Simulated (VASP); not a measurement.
# TiMo30 (a cell with a defect) in VASP: notebook, part 2 of 2

VASP 6.6.1. Earlier steps stand in the parts before.

**3. Single point, PBE**

INCAR

```
SYSTEM = TiMo30
  PREC = Accurate
  ENCUT = 400
  EDIFF = 1E-6
  ISMEAR = 1
  SIGMA = 0.1
  LREAL = Auto
  LASPH = .TRUE.
  NELM = 120
  ALGO = Normal
  ISIF = 2
  LWAVE = .FALSE.
  LCHARG = .FALSE.
  GGA = PE
  NBANDS = 237
  GGA_COMPAT = .FALSE.
```

KPOINTS

```
Automatic mesh
0
G
  1 1 1
  0 0 0
```

POSCAR

```
TiMo30
1.0
    0.0000000000      6.3226243300      6.3226243300
    6.3226243300      0.0000000000      6.3226243300
    6.3226243300      6.3226243300      0.0000000000
Mo Ti
30 1
Direct
   -0.0014932091     -0.0022674129     -0.0016626008
    0.1254389726      0.1249728687      0.1257146493
    0.2500016477      0.2498880872      0.2499799794
   -0.0000095688      0.0005215398      0.5030695063
    0.1253057210      0.1264190245      0.6235954873
    0.2458777272      0.2467616956      0.7537075194
    0.3749428839      0.3758743009      0.8714740450
   -0.0002219015      0.5031877325      0.0006585873
    0.1260869630      0.6238255342      0.1263751345
    0.2464115245      0.7530656973      0.2472135649
    0.3752730474      0.8722965674      0.3755930095
    0.0071458460      0.4973593774      0.4973293265
    0.1174524946      0.6271794421      0.6263789834
    0.2516288201      0.7484696628      0.7486955183
    0.3743394161      0.8754643976      0.8748486722
    0.5023957354      0.0001852870      0.0005139480
    0.6230857306      0.1265985386      0.1257571158
    0.7533065783      0.2460485423      0.2459727826
    0.8711781236      0.3759937134      0.3753870033
    0.4964954165      0.0081942240      0.4973610381
    0.6275241566      0.1161950263      0.6279823524
    0.7478975111      0.2525188777      0.7488151680
    0.8748949346      0.3749468379      0.8750671733
    0.4967319480      0.4976284112      0.0079822076
    0.6260348225      0.6272926862      0.1174145357
    0.7481261345      0.7488190430      0.2523508304
    0.8744545321      0.8752263635      0.3747715152
    0.6243114874      0.6239556226      0.6247824944
    0.7504508812      0.7495520456      0.7503662644
    0.8770867460      0.8762584507      0.8774505190
    0.4684619622      0.4646083409      0.4674789843
```

Potentials or basis: VASP PAW PBE potentials, release 64 (Mo_sv, Ti_sv).

Run with:

```
> cat potpaw_PBE.64/Mo_sv/POTCAR potpaw_PBE.64/Ti_sv/POTCAR > POTCAR
> mpirun -np 1 vasp_gam > vasp.out
```

OUTCAR:

```text
SYSTEM = TiMo30
   PREC = Accurate
   ENCUT = 400
   EDIFF = 1E-6
   ISMEAR = 1
   LREAL = Auto
   LASPH = .TRUE.
   NELM = 120
   ISIF = 2
   GGA = PE

 ion  position               nearest neighbor table
   1  0.999  0.998  0.998-  30 2.66   9 2.73   5 2.74  17 2.74  15 2.74  27 2.75  23 2.75   2 2.79
                            18 3.14   6 3.14  10 3.14  14 3.15  26 3.16  22 3.16
   2  0.125  0.125  0.126-  10 2.72   6 2.72  18 2.72   3 2.73  16 2.75   4 2.76   8 2.76   1 2.79
                            11 3.16  15 3.16   7 3.16  19 3.17  27 3.17  23 3.17
   3  0.250  0.250  0.250-  17 2.72   5 2.73   2 2.73   9 2.73  11 2.76   7 2.76  19 2.77  20 3.12
                            24 3.13  12 3.13  16 3.16   4 3.16   8 3.16
[... 522 lines left out ...]
  external PRESSURE =    -123.2602535 kB  Pullay stress =       0.0000000 kB

 VOLUME and BASIS-vectors are now :
 -----------------------------------------------------------------------------
  energy-cutoff  :      400.00
  volume of cell :      505.50
      direct lattice vectors                 reciprocal lattice vectors
     0.000000000  6.322624330  6.322624330    -0.079081086  0.079081086  0.079081086
     6.322624330  0.000000000  6.322624330     0.079081086 -0.079081086  0.079081086
     6.322624330  6.322624330  0.000000000     0.079081086  0.079081086 -0.079081086

 POSITION                                       TOTAL-FORCE (eV/Angst)
 -----------------------------------------------------------------------------------
     12.62040     12.62530     12.62147        -0.034519     -0.058314     -0.047370
      1.58500      1.58795      1.58326         0.004820     -0.016942      0.001427
      3.16048      3.16120      3.16062        -0.009228     -0.021863     -0.016430
      3.18402      9.50328      6.32586         0.011567      0.024956     -0.021673
      4.74206      4.73502      1.59156        -0.004182      0.007400     -0.052485
      6.32559      6.32000      3.11477        -0.108083     -0.087964      0.019768
[... 23 lines left out ...]
     11.08804     11.09328     11.08574        -0.008116     -0.054257     -0.011711
      5.89324      5.91760      5.89945         1.538668      1.533396      1.547398
 -----------------------------------------------------------------------------------
    total drift:                               -0.000362      0.003706     -0.000021

  FREE ENERGIE OF THE ION-ELECTRON SYSTEM (eV)
  ---------------------------------------------------
  free  energy   TOTEN  =      -345.5441210892 eV

  energy  without entropy=     -345.4985830824  energy(sigma->0) =     -345.52894175
```

stdout:

```text
POSCAR found type information on POSCAR MoTi
 POSCAR found :  2 types and      31 ions
 scaLAPACK will be used
 LDA part: xc-table for (Slater+PW92), standard interpolation
 POSCAR, INCAR and KPOINTS ok, starting setup
 FFT: planning ... GRIDC
 FFT: planning ... GRID_SOFT
 FFT: planning ... GRID
 WAVECAR not read
 entering main loop
```

Run time: 12 min. Hardware: 1 thread of Intel Xeon 8259CL, shared host; peak memory 0.49 GiB.

What came out:

```
Free energy            : -345.5441 eV
Pressure               : -12.3 GPa
Largest force          : 2.667 eV/Å
Band gap on the k mesh : zero (filled and empty bands touch)
```

Forces on the atoms (eV/Å):
```
Mo  -0.035 -0.058 -0.047
Mo   0.005 -0.017  0.001
Mo  -0.009 -0.022 -0.016
Mo   0.012  0.025 -0.022
Mo  -0.004  0.007 -0.052
Mo  -0.108 -0.088  0.020
Mo  -0.012 -0.004 -0.183
Mo   0.019 -0.013  0.027
Mo  -0.020 -0.072 -0.027
Mo  -0.085  0.017 -0.080
Mo  -0.049 -0.186 -0.051
Mo  -0.026 -0.003 -0.004
Mo  -0.162 -0.147 -0.165
Mo  -0.038 -0.070 -0.060
Mo  -0.051 -0.019 -0.040
Mo  -0.012  0.029  0.023
Mo  -0.066  0.006 -0.014
Mo   0.049 -0.081 -0.097
Mo  -0.192 -0.017 -0.027
Mo   0.002 -0.005  0.006
Mo  -0.174 -0.229 -0.172
Mo  -0.081 -0.029 -0.074
Mo  -0.048 -0.061 -0.049
Mo  -0.027 -0.021 -0.029
Mo  -0.156 -0.135 -0.152
Mo  -0.075 -0.080 -0.053
Mo  -0.034 -0.014 -0.043
Mo  -0.102 -0.130 -0.100
Mo  -0.050 -0.062 -0.053
Mo  -0.008 -0.054 -0.012
Ti   1.539  1.533  1.547
```

Levels at points of the mesh, in eV from the Fermi level:
```
           k point  band 212  band 213  band 214  band 215  band 216  band 217  band 218  band 219
(0.00, 0.00, 0.00)     -0.43     -0.43     -0.33     -0.10      0.00      0.00      0.29      0.31
```

Caveat: the k points lie up to 0.86 Å⁻¹ apart, too coarse for converged energies, forces and pressures.

**4. Single point, PBE**

INCAR

```
SYSTEM = TiMo30
ALGO = Normal ; EDIFF = 1E-6
ENCUT = 400 ; GGA = PE
GGA_COMPAT = .FALSE. ; ISIF = 2
ISMEAR = 1 ; LASPH = .TRUE.
LCHARG = .FALSE. ; LREAL = Auto
LWAVE = .FALSE. ; NBANDS = 237
NELM = 120 ; PREC = Accurate
SIGMA = 0.1
```

KPOINTS

```
k-points
0
G
  1 1 1
  0 0 0
```

POSCAR

```
TiMo30
1.0
    0.0000000000      6.3226243300      6.3226243300
    6.3226243300      0.0000000000      6.3226243300
    6.3226243300      6.3226243300      0.0000000000
Mo Ti
30 1
Direct
   -0.0015311680     -0.0012815881     -0.0011754613
    0.1242998095      0.1245878229      0.1247216281
    0.2505792559      0.2508202951      0.2509376514
   -0.0013455647     -0.0010145313      0.5026630295
    0.1257997405      0.1260192696      0.6233425069
    0.2512607767      0.2515949734      0.7452858582
    0.3744415889      0.3746522609      0.8750746860
   -0.0013426387      0.5025770683     -0.0009086417
    0.1257949956      0.6232517218      0.1261386820
    0.2512603813      0.7452055909      0.2516844141
    0.3744581959      0.8749639724      0.3747629744
    0.0057553633      0.4978023105      0.4978915140
    0.1228863142      0.6248808713      0.6249580544
    0.2485554127      0.7498564287      0.7499576525
    0.3741565806      0.8750370434      0.8751319407
    0.5022763230     -0.0010539136     -0.0009286492
    0.6229886981      0.1260422031      0.1261845491
    0.7449011287      0.2515453895      0.2516519908
    0.8747140762      0.3746929086      0.3747969793
    0.4975004580      0.0060526291      0.4979297101
    0.6246178476      0.1231430114      0.6249205700
    0.7495559206      0.2488340945      0.7499933971
    0.8747878589      0.3744184181      0.8751082954
    0.4974938943      0.4978336266      0.0061768655
    0.6246093068      0.6248294686      0.1232633728
    0.7495671501      0.7498856887      0.2489528743
    0.8747788436      0.8749906228      0.3745273919
    0.6251022192      0.6253973498      0.6255104358
    0.7500795955      0.7503312315      0.7504492205
    0.8748495421      0.8751364483      0.8752680392
    0.4958203013      0.4960491619      0.4961435847
```

Run with:

```
> cat potpaw_PBE.64/Mo_sv/POTCAR potpaw_PBE.64/Ti_sv/POTCAR > POTCAR
> mpirun -np 1 vasp_gam > vasp.out
```

It took 9.5 min on 1 thread of Intel Xeon 8259CL, shared host; peak memory 0.48 GiB.

The run converged. Its results:

| Property | Result |
| --- | --- |
| Free energy | -346.6694 eV |
| Pressure | -13.0 GPa |
| Largest force | 0.018 eV/Å |
| Band gap on the k mesh | zero (filled and empty bands touch) |

Forces on the atoms (eV/Å):
```
Mo   0.002  0.003  0.003
Mo  -0.005 -0.006 -0.003
Mo   0.004  0.004  0.005
Mo  -0.002  0.001  0.006
Mo   0.004  0.000 -0.003
Mo  -0.004 -0.002  0.003
Mo  -0.003 -0.005  0.001
Mo  -0.004  0.007 -0.001
Mo   0.001 -0.004  0.001
Mo  -0.005  0.005 -0.003
Mo  -0.003  0.000 -0.007
Mo  -0.006  0.013  0.011
Mo  -0.005  0.003  0.001
Mo   0.001  0.002  0.001
Mo  -0.002  0.000  0.000
Mo   0.005 -0.002  0.000
Mo  -0.003 -0.002  0.002
Mo   0.005 -0.002 -0.002
Mo   0.002 -0.006 -0.006
Mo   0.010 -0.005  0.012
Mo   0.005 -0.005  0.000
Mo   0.001  0.003  0.002
Mo   0.001 -0.004 -0.001
Mo   0.007  0.011 -0.007
Mo   0.002  0.000 -0.005
Mo  -0.001  0.002  0.001
Mo   0.002 -0.001 -0.003
Mo  -0.004 -0.004 -0.005
Mo  -0.001  0.000  0.000
Mo   0.000 -0.001  0.001
Ti  -0.004 -0.003 -0.004
```

Stress tensor (GPa, compression positive):
```
-12.98  -0.13  -0.13
 -0.13 -12.98  -0.13
 -0.13  -0.13 -12.98
```

Levels at points of the mesh, in eV from the Fermi level:
| k point | band 215 | band 216 | band 217 | band 218 | band 219 | band 220 |
| --- | --- | --- | --- | --- | --- | --- |
| (0.00, 0.00, 0.00) | -0.02 | -0.02 | -0.02 | 0.60 | 0.60 | 0.68 |

Caveat: the k points lie up to 0.86 Å⁻¹ apart, too coarse for converged energies, forces and pressures.

**5. Summary**

| cell | gap on the mesh (eV) | pressure (GPa) | largest force (eV/Å) |
| --- | --- | --- | --- |
| as given, atomic positions A | - | -12.3 | 2.67 |
| as given, atomic positions B | none | -12.3 | 2.67 |
| as given, atomic positions C | none | -13.0 | 0.02 |

Alike in all rows: task single point; level PBE; potentials or basis VASP PAW PBE potentials, release 64 (Mo_sv, Ti_sv); no spin polarisation; k mesh 1 × 1 × 1; cutoff (eV) 400; smearing methfessel-paxton 0.1 eV.

Caveats: all runs use coarse meshes.

Total energies depend on the potentials used, so only differences within one code and one set of settings carry meaning.
